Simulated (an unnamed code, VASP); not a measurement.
# AlRu in two plane-wave programs, part 2 of 2

One calculation is typed for both programs; each brings its own data sets. How far apart do they land? The cell is taken from a series of runs on this material, whose earlier steps may have relaxed, scaled, displaced or heated it; both programs get it as it stands.

VASP 6.6.1 and the unnamed code.

So far: The starting structure; the unnamed code: zone-centre phonons, LDA.

## 3. VASP: zone-centre phonons, LDA

Level of this step: LDA; plane waves and PAW (Al, Ru_pv) (VASP).

The same cell, functional (in two slightly different forms), mesh and smearing now go to VASP, with its own data sets.

Lines of VASP's logs that name or quote its potential files are left out.

INCAR reads:

```
SYSTEM = AlRu
PREC = Accurate
ENCUT = 500
EDIFF = 1E-08
NELM = 120
ISMEAR = 1
SIGMA = 0.2
LREAL = .FALSE.
ALGO = Normal
GGA = CA
NBANDS = 14
LASPH = .TRUE.
LORBIT = 11
LWAVE = .FALSE.
LCHARG = .FALSE.
ISIF = 2
IBRION = 8
GGA_COMPAT = .FALSE.
KPAR = 2
```

POSCAR reads:

```
AlRu
1.0
    2.9258188954      0.0000000000      0.0000000000
    0.0000000000      2.9258188954      0.0000000000
    0.0000000000      0.0000000000      3.0422475132
Al Ru
1 1
Direct
    0.0000000000      0.0000000000      0.0000000000
    0.5000000000      0.5000000000      0.5000000000
```

KPOINTS reads:

```
Automatic mesh
0
Gamma
16 16 16
0 0 0
```

The projector-augmented-wave data sets are Al and Ru_pv (LDA family, release 64).

Started as:

```console
$ mpirun -np 2 vasp_std
```

Numbers of over 12 decimals in the logs are rounded to 6 here.

The program printed:

```text
[banner, memory and clock lines left out]
running    2 mpi-ranks, on    1 nodes
 distrk:  each k-point on    1 cores,    2 groups
 distr:  one band on    1 cores,    1 groups

 POSCAR found type information on POSCAR AlRu
 POSCAR found :  2 types and       2 ions
 LDA part: xc-table for (Slater(with rela. corr.)+CA(PZ))
 , standard interpolation
 POSCAR, INCAR and KPOINTS ok, starting setup
 FFT: planning ... GRIDC
 FFT: planning ... GRID_SOFT
 FFT: planning ... GRID
 WAVECAR not read
 entering main loop
       N       E                     dE             d eps       ncg     rms          rms(c)
DAV:   1     0.112113492116E+03    0.11211E+03   -0.91912E+03 11660   0.110E+03
DAV:   2    -0.149312826743E+02   -0.12704E+03   -0.12139E+03 12462   0.317E+02
DAV:   3    -0.168470113590E+02   -0.19157E+01   -0.19041E+01 13920   0.411E+01
DAV:   4    -0.168619903939E+02   -0.14979E-01   -0.14976E-01 14278   0.365E+00
DAV:   5    -0.168622419841E+02   -0.25159E-03   -0.25156E-03 14630   0.395E-01    0.131E+01
DAV:   6    -0.162598825972E+02    0.60236E+00   -0.25791E+00 11874   0.185E+01    0.244E+00
DAV:   7    -0.161856372130E+02    0.74245E-01   -0.21356E-01 12126   0.547E+00    0.226E+00
DAV:   8    -0.161654192448E+02    0.20218E-01   -0.22815E-02 14004   0.116E+00    0.206E-01
DAV:   9    -0.161652442745E+02    0.17497E-03   -0.69720E-04 14262   0.158E-01    0.130E-01
DAV:  10    -0.161652243871E+02    0.19887E-04   -0.42179E-05 13868   0.760E-02    0.124E-02
DAV:  11    -0.161652233554E+02    0.10318E-05   -0.43264E-06 14468   0.245E-02    0.678E-03
DAV:  12    -0.161652232746E+02    0.80709E-07   -0.11946E-07 14142   0.331E-03    0.931E-04
DAV:  13    -0.161652232710E+02    0.36039E-08   -0.61664E-09 10984   0.934E-04
   1 F= -.16165223E+02 E0= -.16164740E+02  d E =-.145040E-02
 Linear response reoptimize wavefunctions to high precision
DAV:   1    -0.161652232711E+02   -0.47521E-10   -0.52092E-10 10902   0.243E-04
 Linear response DOF=           4
 Linear response progress:
  Degree of freedom:   1/  4
       N       E                     dE             d eps       ncg     rms          rms(c)
RMM:   1    -0.640256164563E-02   -0.64026E-02    0.29752E-03 37574   0.108E+00
RMM:   2    -0.590713336582E-02    0.49543E-03   -0.36952E-04 30336   0.141E-01    0.604E-02
RMM:   3    -0.585201632118E-02    0.55117E-04   -0.15729E-04 29999   0.771E-02    0.289E-02
RMM:   4    -0.591427810319E-02   -0.62262E-04   -0.83165E-05 31924   0.526E-02    0.690E-03
RMM:   5    -0.591681547734E-02   -0.25374E-05   -0.23248E-06 30803   0.144E-02    0.177E-03
RMM:   6    -0.591971016231E-02   -0.28947E-05   -0.20152E-07 35125   0.379E-03    0.696E-04
RMM:   7    -0.591835043873E-02    0.13597E-05   -0.21391E-08 32942   0.112E-03    0.976E-05
RMM:   8    -0.591847916103E-02   -0.12872E-06   -0.71877E-10 34863   0.299E-04    0.697E-05
RMM:   9    -0.591856416157E-02   -0.85001E-07   -0.10010E-09 37223   0.940E-05    0.182E-05
RMM:  10    -0.591856511402E-02   -0.95245E-09   -0.40633E-09 36665   0.409E-05    0.255E-06
 first order change of Fermi-energy   0.14599E-03
 force on displaced ion       1 direction 1 :  -7.884   0.000   0.000
 Linear response progress:
  Degree of freedom:   2/  4
       N       E                     dE             d eps       ncg     rms          rms(c)
RMM:   1    -0.700877642646E-02   -0.70088E-02    0.85852E-03 20692   0.121E+00
RMM:   2    -0.665667090752E-02    0.35211E-03   -0.45319E-04 17019   0.156E-01    0.672E-02
RMM:   3    -0.656607518064E-02    0.90596E-04   -0.24637E-04 16619   0.921E-02    0.305E-02
RMM:   4    -0.663255388422E-02   -0.66479E-04   -0.11218E-04 17723   0.590E-02    0.766E-03
RMM:   5    -0.663380559760E-02   -0.12517E-05   -0.33908E-06 16922   0.169E-02    0.216E-03
RMM:   6    -0.663858927213E-02   -0.47837E-05   -0.40262E-07 19018   0.494E-03    0.818E-04
RMM:   7    -0.663654899746E-02    0.20403E-05   -0.41532E-08 18304   0.150E-03    0.110E-04
RMM:   8    -0.663664256164E-02   -0.93564E-07   -0.57983E-09 19170   0.365E-04    0.873E-05
RMM:   9    -0.663672526961E-02   -0.82708E-07   -0.23175E-09 20452   0.108E-04    0.129E-05
RMM:  10    -0.663674079770E-02   -0.15528E-07    0.58983E-10 19990   0.535E-05    0.426E-06
RMM:  11    -0.663674209885E-02   -0.13011E-08   -0.10424E-09 21957   0.326E-05    0.242E-06
 first order change of Fermi-energy  -0.17178E-03
 force on displaced ion       1 direction 3 :  -0.000   0.000  -8.356
 Linear response progress:
  Degree of freedom:   3/  4
       N       E                     dE             d eps       ncg     rms          rms(c)
RMM:   1    -0.530059602914E+00   -0.53006E+00    0.41265E+00 21418   0.641E+01
RMM:   2    -0.638732361316E+00   -0.10867E+00   -0.11918E-01 30319   0.306E+00    0.154E-01
RMM:   3    -0.638908423179E+00   -0.17606E-03   -0.21418E-03 35110   0.359E-01    0.863E-02
RMM:   4    -0.638418493783E+00    0.48993E-03   -0.21339E-04 35508   0.135E-01    0.205E-02
RMM:   5    -0.638348460829E+00    0.70033E-04   -0.16292E-05 37541   0.338E-02    0.940E-03
RMM:   6    -0.638302436976E+00    0.46024E-04   -0.16684E-06 38535   0.995E-03    0.850E-04
RMM:   7    -0.638304082317E+00   -0.16453E-05   -0.30466E-07 39403   0.236E-03    0.347E-04
RMM:   8    -0.638305740468E+00   -0.16582E-05   -0.19039E-07 40039   0.921E-04    0.123E-04
RMM:   9    -0.638306427242E+00   -0.68677E-06   -0.16701E-07 41249   0.493E-04    0.680E-05
RMM:  10    -0.638307655619E+00   -0.12284E-05   -0.10331E-07 41082   0.359E-04    0.711E-06
RMM:  11    -0.638307580659E+00    0.74960E-07   -0.89057E-08 45559   0.251E-04    0.368E-06
RMM:  12    -0.638307499488E+00    0.81171E-07   -0.63322E-08 44685   0.214E-04    0.166E-06
RMM:  13    -0.638307482219E+00    0.17269E-07   -0.59898E-08 45086   0.195E-04    0.942E-07
RMM:  14    -0.638307486130E+00   -0.39107E-08   -0.53528E-08 45618   0.183E-04    0.743E-07
 first order change of Fermi-energy   0.79231E-03
 force on displaced ion       2 direction 1 :  -7.889   0.000   0.000
 Linear response progress:
  Degree of freedom:   4/  4
       N       E                     dE             d eps       ncg     rms          rms(c)
RMM:   1    -0.537357622239E+00   -0.53736E+00    0.42526E+00 11971   0.641E+01
RMM:   2    -0.646730916365E+00   -0.10937E+00   -0.12068E-01 16835   0.306E+00    0.163E-01
RMM:   3    -0.647027781531E+00   -0.29687E-03   -0.21540E-03 19424   0.355E-01    0.919E-02
RMM:   4    -0.646659498337E+00    0.36828E-03   -0.22796E-04 19412   0.138E-01    0.205E-02
RMM:   5    -0.646577968727E+00    0.81530E-04   -0.18462E-05 20882   0.351E-02    0.109E-02
RMM:   6    -0.646504748655E+00    0.73220E-04   -0.19762E-06 20789   0.106E-02    0.623E-04
RMM:   7    -0.646507541796E+00   -0.27931E-05   -0.39963E-07 22314   0.256E-03    0.349E-04
RMM:   8    -0.646511778923E+00   -0.42371E-05   -0.25243E-07 22200   0.965E-04    0.141E-04
RMM:   9    -0.646513407547E+00   -0.16286E-05   -0.26422E-07 22492   0.595E-04    0.502E-05
RMM:  10    -0.646514201800E+00   -0.79425E-06   -0.17722E-07 23523   0.409E-04    0.805E-06
RMM:  11    -0.646514174987E+00    0.26813E-07   -0.14035E-07 24786   0.290E-04    0.390E-06
RMM:  12    -0.646514125787E+00    0.49200E-07   -0.13001E-07 25296   0.248E-04    0.160E-06
RMM:  13    -0.646514088801E+00    0.36986E-07   -0.11978E-07 25327   0.223E-04    0.884E-07
RMM:  14    -0.646514092972E+00   -0.41706E-08   -0.11587E-07 25123   0.210E-04    0.604E-07
RMM:  15    -0.646514094628E+00   -0.16564E-08   -0.11243E-07 23578   0.202E-04    0.660E-07
RMM:  16    -0.646514092779E+00    0.18487E-08   -0.11137E-07 22897   0.197E-04    0.960E-07
RMM:  17    -0.646514098673E+00   -0.58937E-08   -0.11151E-07 22848   0.194E-04    0.753E-07
RMM:  18    -0.646514100028E+00   -0.13553E-08   -0.11393E-07 23196   0.192E-04    0.662E-07
RMM:  19    -0.646514101759E+00   -0.17309E-08   -0.11134E-07 23601   0.191E-04    0.546E-07
RMM:  20    -0.646514102198E+00   -0.43921E-09   -0.11225E-07 22973   0.190E-04    0.526E-07
RMM:  21    -0.646514103662E+00   -0.14639E-08   -0.11282E-07 23506   0.190E-04    0.402E-07
RMM:  22    -0.646514104772E+00   -0.11092E-08   -0.10731E-07 23646   0.190E-04    0.297E-07
RMM:  23    -0.646514105845E+00   -0.10730E-08   -0.11208E-07 23596   0.189E-04    0.165E-07
RMM:  24    -0.646514106919E+00   -0.10746E-08   -0.11318E-07 23663   0.189E-04    0.755E-08
 first order change of Fermi-energy   0.20590E-02
 force on displaced ion       2 direction 3 :   0.000   0.000  -8.368
 Linear response finished
```

OUTCAR, selected parts (step 3):

```text
ion  position               nearest neighbor table
   1  0.000  0.000  0.000-   2 2.57   2 2.57   2 2.57   2 2.57   2 2.57   2 2.57   2 2.57   2 2.57

  LATTYP: Found a simple tetragonal cell.
 ALAT       =     2.9258188954
 C/A-ratio  =     1.0397935149

 Subroutine GETGRP returns: Found 16 space group operations
 (whereof 16 operations were pure point group operations)

The static configuration has the point symmetry D_4h.

 Found    405 irreducible k-points:

   k-points           NKPTS =    405   k-points in BZ     NKDIM =    405   number of bands    NBANDS=     14

   dimension x,y,z NGX =    24 NGY =   24 NGZ =   24
   dimension x,y,z NGXF=    48 NGYF=   48 NGZF=   48

   ENCUT  =  500.0 eV  36.75 Ry    6.06 a.u.   5.33  5.33  5.55*2*pi/ulx,y,z

   NELECT =      17.0000    total number of electrons

 k-points in reciprocal lattice and weights: Automatic mesh
   0.00000000  0.00000000  0.00000000       0.000
   0.06250000  0.00000000  0.00000000       0.001
   0.12500000  0.00000000  0.00000000       0.001
   0.18750000  0.00000000  0.00000000       0.001
   0.25000000  0.00000000  0.00000000       0.001
   0.31250000  0.00000000  0.00000000       0.001
   0.37500000  0.00000000  0.00000000       0.001
   0.43750000  0.00000000  0.00000000       0.001
   0.50000000  0.00000000  0.00000000       0.000
[...]
0.50000000  0.43750000  0.50000000       0.001
   0.50000000  0.50000000  0.50000000       0.000

 average (electrostatic) potential at core
       1 -66.3902       2 -68.0491

  Total        0.0986750      0.0986750     -0.9996406      0.0000000      0.0000000      0.0000000
  in kB        6.0705530      6.0705530    -61.4985708      0.0000000      0.0000000      0.0000000
  external PRESSURE =     -16.4524883 kB  Pullay stress =       0.0000000 kB

  energy-cutoff  :      500.00
  volume of cell :       26.04
      direct lattice vectors                 reciprocal lattice vectors
     2.925818895  0.000000000  0.000000000     0.341784654  0.000000000  0.000000000
     0.000000000  2.925818895  0.000000000     0.000000000  0.341784654  0.000000000
     0.000000000  0.000000000  3.042247513     0.000000000  0.000000000  0.328704353

 POSITION                                       TOTAL-FORCE (eV/Angst)
 -----------------------------------------------------------------------------------
      0.00000      0.00000      0.00000         0.000000      0.000000      0.000000
      1.46291      1.46291      1.52112         0.000000      0.000000      0.000000
 -----------------------------------------------------------------------------------
    total drift:                                0.000000     -0.000000     -0.000000

 Eigenvectors and eigenvalues of the dynamical matrix
 ----------------------------------------------------

   1 f  =    9.794145 THz    61.538427 2PiTHz  326.697507 cm-1    40.505310 meV
             X         Y         Z           dx          dy          dz
      0.000000  0.000000  0.000000     0.000000   -0.000000   -0.888287
      1.462909  1.462909  1.521124     0.000000    0.000000    0.459289

   2 f  =    9.512607 THz    59.769471 2PiTHz  317.306405 cm-1    39.340963 meV
             X         Y         Z           dx          dy          dz
      0.000000  0.000000  0.000000    -0.000000    0.888364   -0.000000
      1.462909  1.462909  1.521124    -0.000000   -0.459141    0.000000

   3 f  =    9.512607 THz    59.769471 2PiTHz  317.306405 cm-1    39.340963 meV
             X         Y         Z           dx          dy          dz
      0.000000  0.000000  0.000000    -0.888364   -0.000000   -0.000000
      1.462909  1.462909  1.521124     0.459141    0.000000    0.000000

   4 f/i=    0.001226 THz     0.007705 2PiTHz    0.040903 cm-1     0.005071 meV
             X         Y         Z           dx          dy          dz
      0.000000  0.000000  0.000000    -0.459141   -0.000000   -0.000000
      1.462909  1.462909  1.521124    -0.888364    0.000000    0.000000

   5 f/i=    0.001226 THz     0.007705 2PiTHz    0.040903 cm-1     0.005071 meV
             X         Y         Z           dx          dy          dz
      0.000000  0.000000  0.000000    -0.000000   -0.459141    0.000000
      1.462909  1.462909  1.521124     0.000000   -0.888364    0.000000

   6 f/i=    0.002891 THz     0.018167 2PiTHz    0.096445 cm-1     0.011958 meV
             X         Y         Z           dx          dy          dz
      0.000000  0.000000  0.000000     0.000000    0.000000    0.459289
      1.462909  1.462909  1.521124    -0.000000    0.000000    0.888287

 ELASTIC MODULI CONTR FROM IONIC RELAXATION (kBar)
 Direction    XX          YY          ZZ          XY          YZ          ZX
 --------------------------------------------------------------------------------
 XX           0.0000      0.0000      0.0000      0.0000      0.0000      0.0000
 YY           0.0000      0.0000      0.0000      0.0000      0.0000      0.0000
 ZZ           0.0000      0.0000      0.0000      0.0000      0.0000      0.0000
 XY           0.0000      0.0000      0.0000      0.0000      0.0000      0.0000
 YZ           0.0000      0.0000      0.0000      0.0000      0.0000      0.0000
 ZX           0.0000      0.0000      0.0000      0.0000      0.0000      0.0000
 --------------------------------------------------------------------------------
```

This run has no spin polarisation. Its electron count is odd, so without a moment it is a metal by construction.

## 4. Differences

Known differences besides the potentials themselves: the two LDA forms differ slightly; the data sets hold 19 valence electrons in the unnamed code (on its PAW soft_1 files) and 17 in VASP; the cutoff is 420 eV in the unnamed code and 500 eV in VASP; VASP's log shows a relativistic correction to its local exchange, the unnamed code's none. Total energies have different zeros and are not compared.

Both answers:

```
                  quantity  unnamed  VASP  difference
optical mode 1 to 2 (cm⁻¹)   314.6  317.3     -0.85 %
     optical mode 3 (cm⁻¹)   323.7  326.7     -0.91 %
```

Modes are paired by rising frequency, not by their patterns, so a pair may set unlike modes beside each other; they are those without the splitting of longitudinal modes.

## 5. Results

```yaml
r_m_s_difference_of_the_optical_zone_centre_modes_each_program_s_sorted_by_frequency_zone_centre_phonons_lda: 2.8 cm⁻¹
difference_in_optical_mode_3_zone_centre_phonons_lda: -0.9 %
```

In words: The r.m.s. difference of the optical zone-centre modes, each program's sorted by frequency is 2.8 cm⁻¹ (zone-centre phonons, LDA). The data sets hold unlike numbers of valence electrons (19 in the unnamed code and 17 in VASP), so part of the differences may come from the potentials. Among the rows given in per cent, the largest difference of the zone-centre phonons, LDA pair is in optical mode 3, -0.9 %. Such differences can come from data sets, numerical settings and the points named under the comparisons, not from the functional's error against experiment.

[Lines on the potential files, build, host, timing and source positions are cut from VASP's logs without a mark.]

[Logs are printed without paths, hosts, clocks, repeated set-up lines and the standing remarks that a program may print on its own settings, such as how far it seeks lower states.]

[Hosts, paths, dates, database ids (printed as entryN), source tags and the programs' standing remarks are cut or masked in the printed files.]

[VASP runs that did not converge can be left out without a line of their own.]
